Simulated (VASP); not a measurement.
**Lattice of FeClO across functionals and dispersion corrections**

Aim: relax FeClO at several levels and hold each cell against experiment. The levels: PBEsol, LDA, PBE, r2SCAN and PBEsol + D3(BJ). The start is a cell from a database of measured crystal structures.

Program: VASP 6.6.1. Level of theory: PBEsol, spin-polarised from a ferromagnetic start; plane waves and PAW (Fe, Cl, O), in the first sound run; inputs show where later runs differ. Results are calculated unless marked as measured.

**1. The starting structure**

Before any relaxation, the start is as follows. The structure is orthorhombic, space group Pmmn (No. 59). The conventional cell has a = 3.302 Å, b = 3.780 Å, c = 7.917 Å, α = 90.00°, β = 90.00°, γ = 90.00°. Fe has 4 O at 1.96 to 2.10 Å and 2 Cl at 2.37 Å nearest. Nearest to Cl lie 2 Fe at 2.37 Å. O has 4 Fe at 1.96 to 2.10 Å nearest. Farther neighbours and most contacts between anions are not listed.

As a file:

```
Fe Cl O
1.0
     3.30200    0.00000    0.00000
     0.00000    3.78000    0.00000
     0.00000    0.00000    7.91700
Fe Cl O
2 2 2
Direct
  0.50000 0.00000 0.11568
  0.00000 0.50000 0.88432
  0.00000 0.00000 0.33003
  0.50000 0.50000 0.66997
  0.00000 0.00000 0.95168
  0.50000 0.50000 0.04832
```

**2. Relaxation with PBEsol**

Properties are meant for the cell that this level of theory prefers, so cell and atoms are relaxed first (ISIF = 3) until forces and stress are small; EDIFFG sets the threshold. PBEsol restores the gradient expansion of exchange and is tuned for the cells of solids.

INCAR reads:

```
SYSTEM = FeClO
PREC = Accurate
ENCUT = 560
EDIFF = 1E-06
NELM = 100
ISMEAR = -1
SIGMA = 0.05
LREAL = .FALSE.
ALGO = Normal
GGA = PS
NBANDS = 34
ISPIN = 2
MAGMOM = 3 3 0 0 0 0
LASPH = .TRUE.
LMAXMIX = 4
LORBIT = 11
LWAVE = .FALSE.
LCHARG = .FALSE.
KPAR = 2
IBRION = 2
NSW = 60
ISIF = 3
EDIFFG = -0.01
```

POSCAR reads:

```
FeClO
1.0
    3.3020000000      0.0000000000      0.0000000000
    0.0000000000      3.7800000000      0.0000000000
    0.0000000000      0.0000000000      7.9170000000
Fe Cl O
2 2 2
Direct
    0.5000000000      0.0000000000      0.1156800000
    0.0000000000      0.5000000000      0.8843200000
    0.0000000000      0.0000000000      0.3300300000
    0.5000000000      0.5000000000      0.6699700000
    0.0000000000      0.0000000000      0.9516800000
    0.5000000000      0.5000000000      0.0483200000
```

KPOINTS reads:

```
Automatic mesh
0
Gamma
7 6 3
0 0 0
```

PAW data sets: Fe, Cl and O (PBE family, release 64).

On the command line:

```console
$ mpirun -np 2 vasp_std
```

Log:

```text
[banner, memory and clock lines left out]
running    2 mpi-ranks, on    1 nodes
 distrk:  each k-point on    1 cores,    2 groups
 distr:  one band on    1 cores,    1 groups

 POSCAR found type information on POSCAR FeClO
 POSCAR found :  3 types and       6 ions
|                                                                             |
|               ----> ADVICE to this user running VASP <----                  |
|                                                                             |
|     You enforced a specific xc type in the INCAR file but a different       |
|     [... a line on the potential file left out ...]
|     I HOPE YOU KNOW WHAT YOU ARE DOING!                                     |
|                                                                             |

 LDA part: xc-table for (Slater+PW92), standard interpolation
 POSCAR, INCAR and KPOINTS ok, starting setup
 FFT: planning ... GRIDC
 FFT: planning ... GRID_SOFT
 FFT: planning ... GRID
 WAVECAR not read
 entering main loop
       N       E                     dE             d eps       ncg     rms          rms(c)
DAV:   1     0.402694143599E+03    0.40269E+03   -0.18741E+04  4352   0.131E+03
DAV:   2     0.117816036445E+02   -0.39091E+03   -0.35941E+03  4462   0.324E+02
DAV:   3    -0.443654872620E+02   -0.56147E+02   -0.53242E+02  5292   0.137E+02
DAV:   4    -0.466783942762E+02   -0.23129E+01   -0.22972E+01  5424   0.307E+01
DAV:   5    -0.467558667508E+02   -0.77472E-01   -0.77372E-01  5774   0.555E+00    0.319E+01
DAV:   6    -0.451512436630E+02    0.16046E+01   -0.61403E+01  5826   0.102E+02    0.529E+01
DAV:   7    -0.383449739585E+02    0.68063E+01   -0.46889E+01  5808   0.100E+02    0.184E+01
DAV:   8    -0.377320939980E+02    0.61288E+00   -0.53940E+00  6534   0.284E+01    0.122E+01
DAV:   9    -0.379539383799E+02   -0.22184E+00   -0.32577E+00  6524   0.426E+01    0.183E+01
DAV:  10    -0.378158987485E+02    0.13804E+00   -0.12349E+00  6348   0.177E+01    0.840E+00
DAV:  11    -0.376285268070E+02    0.18737E+00   -0.65254E-01  6438   0.152E+01    0.954E-01
DAV:  12    -0.376404614065E+02   -0.11935E-01   -0.12742E-01  5270   0.206E+00    0.605E-01
DAV:  13    -0.376400654593E+02    0.39595E-03   -0.58052E-03  5846   0.571E-01    0.415E-01
DAV:  14    -0.376402880586E+02   -0.22260E-03   -0.41736E-04  6602   0.221E-01    0.270E-01
DAV:  15    -0.376404607582E+02   -0.17270E-03   -0.24941E-04  6276   0.132E-01    0.195E-01
DAV:  16    -0.376404136205E+02    0.47138E-04   -0.17288E-04  5832   0.314E-01    0.680E-02
DAV:  17    -0.376404133045E+02    0.31608E-06   -0.86424E-05  6900   0.106E-01    0.178E-02
DAV:  18    -0.376404134933E+02   -0.18886E-06   -0.10612E-05  5432   0.219E-02    0.101E-02
DAV:  19    -0.376404135128E+02   -0.19507E-07   -0.12227E-06  2654   0.885E-03
   1 F= -.37640414E+02 E0= -.37615507E+02  d E =-.376404E+02  mag=     8.8607
 curvature:   0.00 expect dE= 0.000E+00 dE for cont linesearch  0.000E+00
 trial: gam= 0.00000 g(F)=  0.183E-01 g(S)=  0.540E-01 ort = 0.000E+00 (trialstep = 0.100E+01)
 search vector abs. value=  0.723E-01
 bond charge predicted
       N       E                     dE             d eps       ncg     rms          rms(c)
DAV:   1    -0.379579589092E+02   -0.31755E+00   -0.10237E+01  5618   0.273E+01    0.531E+00
DAV:   2    -0.377032317044E+02    0.25473E+00   -0.79466E-01  6018   0.785E+00    0.282E+00
DAV:   3    -0.376858632338E+02    0.17368E-01   -0.98610E-02  6702   0.440E+00    0.159E+00
DAV:   4    -0.376847942671E+02    0.10690E-02   -0.51266E-02  6300   0.398E+00    0.973E-01
DAV:   5    -0.376826086843E+02    0.21856E-02   -0.64162E-03  6416   0.146E+00    0.444E-01
DAV:   6    -0.376830296068E+02   -0.42092E-03   -0.26732E-03  5962   0.443E-01    0.235E-01
DAV:   7    -0.376828558761E+02    0.17373E-03   -0.47271E-04  6064   0.236E-01    0.113E-01
DAV:   8    -0.376828818948E+02   -0.26019E-04   -0.20207E-04  6062   0.189E-01    0.680E-02
DAV:   9    -0.376828897666E+02   -0.78718E-05   -0.29237E-05  6390   0.696E-02    0.429E-02
DAV:  10    -0.376828843521E+02    0.54145E-05   -0.66249E-06  5896   0.433E-02    0.267E-02
DAV:  11    -0.376828868298E+02   -0.24778E-05   -0.73090E-06  4892   0.287E-02    0.204E-02
DAV:  12    -0.376828849302E+02    0.18996E-05   -0.22417E-06  3654   0.336E-02    0.607E-03
DAV:  13    -0.376828846871E+02    0.24313E-06   -0.62866E-07  2438   0.866E-03
   2 F= -.37682885E+02 E0= -.37651818E+02  d E =-.424712E-01  mag=     8.2254
[... from here on, the cycles between the ionic steps are left out ...]
   3 F= -.37684619E+02 E0= -.37652169E+02  d E =-.442050E-01  mag=     8.0315
   4 F= -.37707689E+02 E0= -.37676195E+02  d E =-.230709E-01  mag=     7.9390
   5 F= -.37739888E+02 E0= -.37710115E+02  d E =-.552697E-01  mag=     7.6617
   6 F= -.37739856E+02 E0= -.37712649E+02  d E =0.321646E-04  mag=     7.9120
   7 F= -.37746027E+02 E0= -.37717767E+02  d E =-.613920E-02  mag=     7.7955
   8 F= -.37748067E+02 E0= -.37720282E+02  d E =-.203943E-02  mag=     7.8326
   9 F= -.37749633E+02 E0= -.37722871E+02  d E =-.360585E-02  mag=     7.9065
  10 F= -.37750580E+02 E0= -.37723564E+02  d E =-.946493E-03  mag=     7.8510
  11 F= -.37750606E+02 E0= -.37723526E+02  d E =-.972200E-03  mag=     7.8247
  12 F= -.37751437E+02 E0= -.37724586E+02  d E =-.831841E-03  mag=     7.8345
  13 F= -.37752126E+02 E0= -.37725653E+02  d E =-.152031E-02  mag=     7.8459
  14 F= -.37752176E+02 E0= -.37725844E+02  d E =-.157089E-02  mag=     7.8491
  15 F= -.37752707E+02 E0= -.37726611E+02  d E =-.530633E-03  mag=     7.8128
  16 F= -.37752713E+02 E0= -.37726660E+02  d E =-.536451E-03  mag=     7.8083
  17 F= -.37753184E+02 E0= -.37727419E+02  d E =-.471250E-03  mag=     7.7828
  18 F= -.37753499E+02 E0= -.37728221E+02  d E =-.785742E-03  mag=     7.7485
  19 F= -.37753512E+02 E0= -.37728350E+02  d E =-.799596E-03  mag=     7.7418
  20 F= -.37753656E+02 E0= -.37728656E+02  d E =-.143714E-03  mag=     7.7299
  21 F= -.37753675E+02 E0= -.37728770E+02  d E =-.162918E-03  mag=     7.7233
  22 F= -.37753786E+02 E0= -.37729021E+02  d E =-.110971E-03  mag=     7.7264
  23 F= -.37753963E+02 E0= -.37729638E+02  d E =-.288076E-03  mag=     7.7346
  24 F= -.37753968E+02 E0= -.37729833E+02  d E =-.292854E-03  mag=     7.7378
  25 F= -.37753971E+02 E0= -.37729778E+02  d E =-.295705E-03  mag=     7.7366
  26 F= -.37754032E+02 E0= -.37729956E+02  d E =-.608032E-04  mag=     7.7500
  27 F= -.37754036E+02 E0= -.37730013E+02  d E =-.644937E-04  mag=     7.7559
  28 F= -.37754084E+02 E0= -.37730126E+02  d E =-.484878E-04  mag=     7.7529
  29 F= -.37754192E+02 E0= -.37730443E+02  d E =-.156859E-03  mag=     7.7442
  30 F= -.37754225E+02 E0= -.37730919E+02  d E =-.188964E-03  mag=     7.7280
  31 F= -.37754234E+02 E0= -.37730652E+02  d E =-.198709E-03  mag=     7.7378
  32 F= -.37754241E+02 E0= -.37730794E+02  d E =-.205751E-03  mag=     7.7329
  33 F= -.37754320E+02 E0= -.37731100E+02  d E =-.789383E-04  mag=     7.7097
 trial-energy change:   -0.000079  1 .order   -0.000082   -0.000181    0.000017
 step:   1.0000(harm=  1.0000)  dis= 0.00209  next Energy=   -37.754324 (dE=-0.828E-04)
 bond charge predicted
       N       E                     dE             d eps       ncg     rms          rms(c)
DAV:   1    -0.377543197134E+02    0.40246E-06   -0.49003E-04  4368   0.112E-01    0.196E-02
DAV:   2    -0.377543215409E+02   -0.18275E-05   -0.19093E-05  5818   0.324E-02    0.119E-02
DAV:   3    -0.377543216790E+02   -0.13814E-06   -0.86089E-07  2466   0.122E-02
  34 F= -.37754322E+02 E0= -.37731079E+02  d E =-.803495E-04  mag=     7.7115
 curvature:  -1.48 expect dE=-0.581E-04 dE for cont linesearch -0.775E-06
 trial: gam= 0.29394 g(F)=  0.676E-05 g(S)=  0.324E-04 ort =-0.160E-04 (trialstep = 0.107E+01)
 search vector abs. value=  0.722E-04
 reached required accuracy - stopping structural energy minimisation
```

Elapsed: 18 min, on 2 MPI ranks of Intel Xeon 6975P-C (Granite Rapids), shared host; peak memory 0.75 GiB; 30 min of CPU time.

Lines that name or quote the potential files are left out of all logs, and their timing lines are given in words.

OUTCAR, selected parts (step 2):

```text
ion  position               nearest neighbor table
   1  0.500  0.000  0.116-   6 1.96   6 1.96   5 2.10   5 2.10   3 2.37   3 2.37   2 3.11   2 3.11
                             2 3.11   2 3.11
   2  0.000  0.500  0.884-   5 1.96   5 1.96   6 2.10   6 2.10   4 2.37   4 2.37   1 3.11   1 3.11
                             1 3.11   1 3.11
   3  0.000  0.000  0.330-   1 2.37   1 2.37
   4  0.500  0.500  0.670-   2 2.37   2 2.37
   5  0.000  0.000  0.952-   2 1.96   2 1.96   1 2.10   1 2.10
   6  0.500  0.500  0.048-   1 1.96   1 1.96   2 2.10   2 2.10

  LATTYP: Found a simple orthorhombic cell.
 ALAT       =     3.3020000000
 B/A-ratio  =     1.1447607511
 C/A-ratio  =     2.3976377953

 Subroutine GETGRP returns: Found  8 space group operations
 (whereof  4 operations were pure point group operations)

The static configuration has the point symmetry C_2v.
 The point group associated with its full space group is D_2h.

 Found     32 irreducible k-points:

   k-points           NKPTS =     32   k-points in BZ     NKDIM =     32   number of bands    NBANDS=     34

   dimension x,y,z NGX =    28 NGY =   30 NGZ =   64
   dimension x,y,z NGXF=    56 NGYF=   60 NGZF=  128

   ENCUT  =  560.0 eV  41.16 Ry    6.42 a.u.   6.37  7.29 15.28*2*pi/ulx,y,z

   NELECT =      42.0000    total number of electrons

 k-points in reciprocal lattice and weights: Automatic mesh
   0.00000000  0.00000000  0.00000000       0.008
   0.14285714  0.00000000  0.00000000       0.016
   0.28571429  0.00000000  0.00000000       0.016
   0.42857143  0.00000000  0.00000000       0.016
   0.00000000  0.16666667  0.00000000       0.016
   0.14285714  0.16666667  0.00000000       0.032
   0.28571429  0.16666667  0.00000000       0.032
   0.42857143  0.16666667  0.00000000       0.032
   0.00000000  0.33333333  0.00000000       0.016
[...]
0.28571429  0.50000000  0.33333333       0.032
   0.42857143  0.50000000  0.33333333       0.032

 average (electrostatic) potential at core
       1 -47.9954       2 -47.9954       3 -93.0082       4 -93.0082       5 -73.4210
       6 -73.4210

 E-fermi :   2.3124

 spin component 1
 k-point     1 :       0.0000    0.0000    0.0000
  band No.  band energies     occupation
    ...
     22       0.9500      1.00000
     23       1.0908      1.00000
     24       1.2273      1.00000
     25       2.0972      0.98666
     26       2.2780      0.66566
     27       7.1091      0.00000
     28       9.4827      0.00000
     29      10.3413      0.00000
     30      10.4374      0.00000
     31      11.4348      0.00000
    ...

 k-point     2 :       0.1429    0.0000    0.0000
  band No.  band energies     occupation
    ...
     22       0.9639      1.00000
     23       1.0943      1.00000
     24       1.1252      1.00000
     25       1.7950      0.99997
     26       1.9850      0.99857
     27       7.7121      0.00000
     28       9.8543      0.00000
     29      10.6679      0.00000
     30      11.1656      0.00000
     31      11.8888      0.00000
    ...

 k-point     3 :       0.2857    0.0000    0.0000
  band No.  band energies     occupation
    ...
     22       0.8411      1.00000
     23       0.9111      1.00000
     24       0.9829      1.00000
     25       1.4637      1.00000
     26       2.0148      0.99741
     27       9.0060      0.00000
     28      10.1627      0.00000
     29      10.4954      0.00000
     30      10.7822      0.00000
     31      12.5690      0.00000
    ...

 k-point     4 :       0.4286    0.0000    0.0000
  band No.  band energies     occupation
    ...
     22       0.8531      1.00000
     23       0.8648      1.00000
     24       0.9496      1.00000
     25       1.6376      1.00000
     26       2.0017      0.99800
     27       9.4929      0.00000
     28       9.5728      0.00000
     29      10.4580      0.00000
     30      11.7842      0.00000
     31      11.8512      0.00000
    ...

 k-point     5 :       0.0000    0.1667    0.0000
  band No.  band energies     occupation
    ...
     22       0.5395      1.00000
     23       1.6804      1.00000
     24       2.1462      0.96524
     25       2.1506      0.96217
     26       2.3120      0.50186
     27       7.7641      0.00000
     28      10.0033      0.00000
     29      10.0648      0.00000
     30      10.6578      0.00000
     31      11.6543      0.00000
    ...

 k-point     6 :       0.1429    0.1667    0.0000
  band No.  band energies     occupation
    ...
     22       0.5780      1.00000
     23       1.5660      1.00000
     24       1.6827      1.00000
     25       2.0994      0.98609
     26       2.2406      0.80782
     27       8.2350      0.00000
     28      10.4469      0.00000
     29      10.6774      0.00000
     30      11.2788      0.00000
     31      11.9485      0.00000
    ...

  Total       -0.0126758      0.0551719      0.0286961      0.0000000      0.0000000      0.0000000
  in kB       -0.2128165      0.9262874      0.4817833      0.0000000      0.0000000      0.0000000
  external PRESSURE =       0.3984181 kB  Pullay stress =       0.0000000 kB

  energy-cutoff  :      560.00
  volume of cell :       95.43
      direct lattice vectors                 reciprocal lattice vectors
     3.205424291  0.000000000  0.000000000     0.311971180  0.000000000  0.000000000
     0.000000000  3.779470080  0.000000000     0.000000000  0.264587357  0.000000000
     0.000000000  0.000000000  7.877092517     0.000000000  0.000000000  0.126950394

 POSITION                                       TOTAL-FORCE (eV/Angst)
 -----------------------------------------------------------------------------------
      1.60271      0.00000      0.80114         0.000000      0.000000     -0.004017
      0.00000      1.88974      7.07595         0.000000      0.000000      0.004017
      0.00000      0.00000      2.48849         0.000000      0.000000      0.004082
      1.60271      1.88974      5.38860         0.000000      0.000000     -0.004082
      0.00000      0.00000      7.33302         0.000000      0.000000      0.006107
      1.60271      1.88974      0.54408         0.000000      0.000000     -0.006107
 -----------------------------------------------------------------------------------
    total drift:                                0.000000     -0.000000     -0.000000

  FREE ENERGIE OF THE ION-ELECTRON SYSTEM (eV)
  ---------------------------------------------------
  free  energy   TOTEN  =       -37.7543216790 eV

  energy  without entropy=      -37.7078358413  energy(sigma->0) =      -37.73107876

 reached required accuracy - stopping structural energy minimisation

 total charge
# of ion       s       p       d       tot
------------------------------------------
    1        0.379   0.545   6.022   6.946
    2        0.379   0.545   6.022   6.946
    3        1.599   3.464   0.000   5.064
    4        1.599   3.464   0.000   5.064
    5        1.565   3.412   0.000   4.977
    6        1.565   3.412   0.000   4.977
--------------------------------------------------
tot          7.087  14.843  12.045  33.974

 magnetization (x)
# of ion       s       p       d       tot
------------------------------------------
    1        0.020   0.027   3.248   3.294
    2        0.020   0.027   3.248   3.294
    3        0.008   0.170   0.000   0.179
    4        0.008   0.170   0.000   0.179
    5        0.021   0.198   0.000   0.219
    6        0.021   0.198   0.000   0.219
--------------------------------------------------
tot          0.098   0.791   6.496   7.384

[... 6 further parts left out ...]
```

CONTCAR:

```
FeClO
   1.00000000000000
     3.2054242910448854    0.0000000000000000    0.0000000000000000
     0.0000000000000000    3.7794700796540099    0.0000000000000000
     0.0000000000000000    0.0000000000000000    7.8770925165380623
  Fe              Cl              O
     2     2     2
Direct
     0.5000000000000000    0.0000000000000000    0.1017056579695265
     0.0000000000000000    0.5000000000000000    0.8982943420304734
     0.0000000000000000    0.0000000000000000    0.3159148962260320
     0.5000000000000000    0.5000000000000000    0.6840851037739681
     0.0000000000000000    0.0000000000000000    0.9309291614547697
     0.5000000000000000    0.5000000000000000    0.0690708385452306
```

The magnetic state follows from one typed start and may not be the lowest. The k-mesh is coarse for a metal. The bonds form layers, held to each other by dispersion, which PBEsol lacks, so the spacing between them is unreliable. The PAW data sets were made with PBE, which is usual practice but a small mismatch for other functionals. Oxides and halides of Fe are often magnetic insulators, and a metal at this level, without U or exact exchange, may be an artefact. The run keeps the 8 symmetry operations of its start, so it cannot find a distortion of lower symmetry.

The steps of the relaxation (22 of 34):

| step | energy less that of the first step (eV) | largest force (eV/Å) | pressure (GPa) | volume (Å³) |
| --- | --- | --- | --- | --- |
| 1 | 0.0000 | 0.2802 | -2.38 | 98.82 |
| 3 | -0.0442 | 0.4582 | 0.67 | 94.46 |
| 4 | -0.0673 | 0.3736 | 0.66 | 94.18 |
| 6 | -0.0994 | 0.3084 | -0.60 | 94.75 |
| 7 | -0.1056 | 0.1103 | 0.05 | 94.05 |
| 9 | -0.1092 | 0.0939 | -0.25 | 94.59 |
| 10 | -0.1102 | 0.0474 | 0.04 | 94.36 |
| 12 | -0.1110 | 0.0514 | 0.08 | 94.42 |
| 14 | -0.1118 | 0.0304 | -0.06 | 94.80 |
| 15 | -0.1123 | 0.0307 | -0.01 | 94.78 |
| 17 | -0.1128 | 0.0301 | -0.02 | 94.78 |
| 18 | -0.1131 | 0.0223 | -0.03 | 94.78 |
| 20 | -0.1132 | 0.0249 | 0.05 | 94.77 |
| 21 | -0.1133 | 0.0321 | 0.07 | 94.76 |
| 23 | -0.1135 | 0.0152 | 0.07 | 94.98 |
| 25 | -0.1136 | 0.0201 | 0.06 | 95.04 |
| 26 | -0.1136 | 0.0182 | -0.04 | 95.19 |
| 28 | -0.1137 | 0.0178 | -0.08 | 95.29 |
| 29 | -0.1138 | 0.0083 | -0.12 | 95.38 |
| 31 | -0.1138 | 0.0129 | -0.05 | 95.45 |
| 32 | -0.1138 | 0.0201 | -0.09 | 95.50 |
| 34 | -0.1139 | 0.0061 | 0.04 | 95.43 |

```
conventional cell, symmetrised  before  after  change
                         a (Å)   3.302  3.205  -2.9 %
                         b (Å)   3.780  3.779  -0.0 %
                         c (Å)   7.917  7.877  -0.5 %
              volume (Å³/atom)   16.47  15.90  -3.4 %
```

The atoms that moved most (Å, as changes of fractional coordinates times the final cell):

| atom | dx | dy | dz | length |
| --- | --- | --- | --- | --- |
| O6 | 0.000 | 0.000 | 0.163 | 0.163 |
| O5 | 0.000 | 0.000 | -0.163 | 0.163 |
| Cl4 | 0.000 | 0.000 | 0.111 | 0.111 |
| Cl3 | 0.000 | 0.000 | -0.111 | 0.111 |
| Fe1 | 0.000 | 0.000 | -0.110 | 0.110 |
| Fe2 | 0.000 | 0.000 | 0.110 | 0.110 |

Final coordinates:

```
Fe Cl O
1.0
     3.20542    0.00000    0.00000
     0.00000    3.77947    0.00000
     0.00000    0.00000    7.87709
Fe Cl O
2 2 2
Direct
  0.50000 0.00000 0.10171
  0.00000 0.50000 0.89829
  0.00000 0.00000 0.31591
  0.50000 0.50000 0.68409
  0.00000 0.00000 0.93093
  0.50000 0.50000 0.06907
```

This step gave:

```
electrons                                         : 42
bands                                             : 34
irreducible k-points                              : 32
symmetry operations                               : 8
free energy (TOTEN)                               : -37.75 eV
energy at zero smearing                           : -37.73 eV
Fermi energy                                      : 2.312 eV
pressure                                          : 0.03984 GPa
moment of the cell, from the last line of the log : 7.712 μB
metallic                                          : yes
SCF cycles over all ionic steps                   : 264
```

(Continued in part 2 of 4.)

[Lines on the potential files, build, host, timing and source positions are cut from VASP's logs without a mark.]

[Logs are printed without paths, hosts, clocks, repeated set-up lines and the standing remarks that a program may print on its own settings, such as how far it seeks lower states.]

[Hosts, paths, dates, database ids (printed as entryN), source tags and the programs' standing remarks are cut or masked in the printed files.]

[A measured line is paired with the nearest computed mode of its activity, which favours agreement.]

[In band tables of VASP the shares of atoms and orbitals are scaled to a sum of 1 inside the atoms' spheres.]
